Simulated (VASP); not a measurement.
# MgTe (F-43m) in VASP: single point with r2SCAN

Aim: the single point of MgTe with r2SCAN.

All numbers are computed with VASP 6.6.1; they aren't measurements. Logs are shortened: lines on timing, memory, paths and dates and some standing lists are left out, and cuts for length are marked.

## Step 1: The cell of the first run

Symmetry: F-43m, No. 216, cubic system. Conventional cell: a = 6.464 Å, b = 6.464 Å, c = 6.464 Å, α = 90.00°, β = 90.00°, γ = 90.00°. Te (site symmetry -43m) has 4 Mg at 2.80 Å within 3.7 Å. Mg (site symmetry -43m) has 4 Te at 2.80 Å within 3.7 Å.

## Step 2: Single point, r2SCAN

POSCAR reads:

```
MgTe
1.0
    0.0000000000      3.2319988239      3.2319988239
    3.2319988239      0.0000000000      3.2319988239
    3.2319988239      3.2319988239      0.0000000000
Te Mg
1 1
Direct
    0.2500000000      0.2500000000      0.2500000000
    0.0000000000      0.0000000000      0.0000000000
```

INCAR.step1 reads:

```
ALGO     = Normal         # electronic algorithm
EDIFF    = 1E-5           # SCF threshold, eV
ENCUT    = 660            # plane-wave cutoff, eV
GGA      = PE             # functional
GGA_COMPAT= F            
ISMEAR   = 0              # smearing method
LASPH    = T              # aspherical terms in the spheres
LCHARG   = F              # write CHGCAR
LREAL    = F              # projectors in reciprocal space
LWAVE    = T              # write WAVECAR
NBANDS   = 11             # bands
NELM     = 120            # most SCF steps
PREC     = Accurate       # precision mode
SIGMA    = 0.01           # smearing width, eV
```

INCAR.step2 reads:

```
ALGO     = Normal         # electronic algorithm
EDIFF    = 1E-6           # SCF threshold, eV
ENCUT    = 660            # plane-wave cutoff, eV
GGA_COMPAT= F            
ISIF     = 2              # what is computed and relaxed
ISMEAR   = 0              # smearing method
ISTART   = 1            
LASPH    = T              # aspherical terms in the spheres
LCHARG   = T              # write CHGCAR
LELF     = T              # ELF
LMIXTAU  = T            
LREAL    = F              # projectors in reciprocal space
LVHAR    = T            
LWAVE    = F              # write WAVECAR
METAGGA  = R2SCAN         # meta-GGA
NBANDS   = 11             # bands
NELM     = 120            # most SCF steps
PREC     = Accurate       # precision mode
SIGMA    = 0.01           # smearing width, eV
```

KPOINTS reads:

```
k-points
0
Gamma
  6 6 6
```

Potentials or basis: VASP PAW PBE potentials, release 64 (Te, Mg).

On the command line:

```console
$ cat potpaw_PBE.64/Te/POTCAR potpaw_PBE.64/Mg/POTCAR > POTCAR
$ cp INCAR.step1 INCAR
$ mpirun -np 1 vasp_std > vasp.out
$ cp INCAR.step2 INCAR
$ mpirun -np 1 vasp_std > vasp.out
```

OUTCAR:

```text
EDIFF = 1E-6
   ENCUT = 660
   ISIF = 2
   ISMEAR = 0
   ISTART = 1
   LASPH = T
   LREAL = F
   METAGGA = R2SCAN
   NELM = 120
   PREC = Accurate

 ion  position               nearest neighbor table
   1  0.250  0.250  0.250-   2 2.80   2 2.80   2 2.80   2 2.80
   2  0.000  0.000  0.000-   1 2.80   1 2.80   1 2.80   1 2.80

  LATTYP: Found a face centered cubic cell.
 ALAT       =     6.4639976478

  Lattice vectors:

 A1 = (   0.0000000000,   3.2319988239,   3.2319988239)
 A2 = (   3.2319988239,   0.0000000000,   3.2319988239)
 A3 = (   3.2319988239,   3.2319988239,   0.0000000000)

Analysis of symmetry for initial positions (statically):
=====================================================================
 Subroutine PRICEL returns:
 Original cell was already a primitive cell.

 Routine SETGRP: Setting up the symmetry group for a
 face centered cubic supercell.

 Subroutine GETGRP returns: Found 24 space group operations
 (whereof 24 operations were pure point group operations)
 out of a pool of 48 trial point group operations.

The static configuration has the point symmetry T_d .

Analysis of symmetry for dynamics (positions and initial velocities):
=====================================================================
 Subroutine PRICEL returns:
 Original cell was already a primitive cell.

 Routine SETGRP: Setting up the symmetry group for a
 face centered cubic supercell.

 Subroutine GETGRP returns: Found 24 space group operations
 (whereof 24 operations were pure point group operations)
 out of a pool of 48 trial point group operations.

The dynamic configuration has the point symmetry T_d .

 Subroutine INISYM returns: Found 24 space group operations
 (whereof 24 operations are pure point group operations),
 and found     1 'primitive' translations

----------------------------------------------------------------------------------------

                                     Primitive cell

  volume of cell :      67.5217

  direct lattice vectors                    reciprocal lattice vectors
     0.000000000  3.231998824  3.231998824    -0.154703027  0.154703027  0.154703027
     3.231998824  0.000000000  3.231998824     0.154703027 -0.154703027  0.154703027
     3.231998824  3.231998824  0.000000000     0.154703027  0.154703027 -0.154703027

  length of vectors
     4.570736570  4.570736570  4.570736570     0.267953502  0.267953502  0.267953502

[... 78 lines left out ...]
   ISYM   =      2    0-nonsym 1-usesym 2-fastsym
   POTIM  = 0.5000    time-step for ionic-motion
   TEBEG  =    0.0;   TEEND  =   0.0 temperature during run
   PSTRESS=    0.0 pullay stress
   NELECT =       8.0000    total number of electrons
   NUPDOWN=      -1.0000    fix difference up-down
   EMIN   =  10.00;   EMAX   =-10.00  energy-range for DOS
   EFERMI =   0.00;   METHOD = LEGACY
   ISMEAR =     0;   SIGMA  =   0.01  broadening in eV -4-tet -1-fermi 0-gaus
   EFERMI_NEDOS =   21; number of points for ismear=-14 and -15
   IALGO  =     38    algorithm
   IMIX   =      4    mixing-type and parameters
     AMIX     =   0.40;   BMIX     =  1.00
     AMIX_MAG =   1.60;   BMIX_MAG =  1.00
  volume/ion in A,a.u.               =      33.76       227.83
  Fermi-wavevector in a.u.,A,eV,Ry     =   0.804063  1.519460  8.796411  0.646518
  Thomas-Fermi vector in A             =   1.912049
   LORBIT       =      0    0 simple, 1 ext, 2 COOP (PROOUT), +10 PAW based schemes
   METAGGA = R2SCAN    functional components
   LHFCALC =     F    Hartree Fock is set to
   AEXX    =    0.0000 exact exchange contribution
   IVDW    =     0    specifies the selected vdW correction
   LEPSILON=     F    determine dielectric tensor
   LRPA    =     F    only Hartree local field effects (RPA)
 non-spin polarized calculation
 Gauss-broadening in eV      SIGMA  =   0.01
  energy-cutoff  :      660.00
  volume of cell :       67.52
 maximum number of plane-waves:      2637
 NGX is ok and might be reduce to    40
   NGX = 19   NGY = 19   NGZ = 19

 number of electron       8.0000000 magnetization

 Free energy of the ion-electron system (eV)
  ---------------------------------------------------
  ext. energy  EPLUGINS =         0.00000000
  ---------------------------------------------------
  free energy    TOTEN  =       -31.67909618 eV

  energy without entropy =      -31.67909618  energy(sigma->0) =      -31.67909618

 E-fermi :   1.6846     XC(G=0):  -8.1878

 val. band max:        1.6216062066   @ k =   0.0000   0.0000   0.0000
 cond. band min:       4.7145237077   @ k =   0.0000   0.0000   0.0000
 fundamental gap:      3.0929175011
 Fermi energy:         1.6846176469

 k-point     1 :       0.0000    0.0000    0.0000
  band No.  band energies     occupation
      1      -8.8734      2.00000
      2       1.6216      2.00000
      3       1.6216      2.00000
      4       1.6216      2.00000
      5       4.7145      0.00000
      6       7.6027      0.00000
      7       7.6027      0.00000
      8       7.6027      0.00000
      9      10.7441      0.00000
     10      10.7441      0.00000
     11      11.1116      0.00000
[... 197 lines left out ...]
 k-point    16 :      -0.3333    0.5000    0.1667
  band No.  band energies     occupation
      1      -8.0337      2.00000
      2      -1.1804      2.00000
      3      -0.0776      2.00000
      4       0.2213      2.00000
      5       5.9251      0.00000
      6       6.8793      0.00000
      7       9.3531      0.00000
      8       9.7249      0.00000
      9      12.2416      0.00000
     10      13.4304      0.00000
     11      13.5528      0.00000

------------------------ aborting loop because EDIFF is reached ----------------------------------------

  FORCE on cell =-STRESS in cart. coord.  units (eV):
  Direction    XX          YY          ZZ          XY          YZ          ZX
  --------------------------------------------------------------------------------------
  -------------------------------------------------------------------------------------
  Total       -0.0250750     -0.0250750     -0.0250750      0.0000000      0.0000000      0.0000000
  in kB       -0.5949885     -0.5949885     -0.5949885      0.0000000      0.0000000      0.0000000
  external PRESSURE =      -0.5949885 kB  Pullay stress =       0.0000000 kB

 VOLUME and BASIS-vectors are now :
 -----------------------------------------------------------------------------
  energy-cutoff  :      660.00
  volume of cell :       67.52
      direct lattice vectors                 reciprocal lattice vectors
     0.000000000  3.231998824  3.231998824    -0.154703027  0.154703027  0.154703027
     3.231998824  0.000000000  3.231998824     0.154703027 -0.154703027  0.154703027
     3.231998824  3.231998824  0.000000000     0.154703027  0.154703027 -0.154703027

 POSITION                                       TOTAL-FORCE (eV/Angst)
 -----------------------------------------------------------------------------------
      1.61600      1.61600      1.61600        -0.000000     -0.000000     -0.000000
      0.00000      0.00000      0.00000         0.000000      0.000000      0.000000
 -----------------------------------------------------------------------------------
    total drift:                                0.000000      0.000000      0.000000

  FREE ENERGIE OF THE ION-ELECTRON SYSTEM (eV)
  ---------------------------------------------------
  free  energy   TOTEN  =       -31.6790961799 eV

  energy  without entropy=      -31.6790961799  energy(sigma->0) =      -31.67909618
```

Wall time 3 min (1 thread of AMD EPYC 7R43 (Zen 3), shared host); peak memory 0.22 GiB.

Results:

```
Free energy            : -31.6791 eV
Pressure               : -0.1 GPa
Band gap on the k mesh : 3.09 eV, direct
```

Caveat: the PAW data sets were made with another functional, which shifts forces and pressure a little; spin-orbit coupling is left out, which moves the levels of the heavy elements.
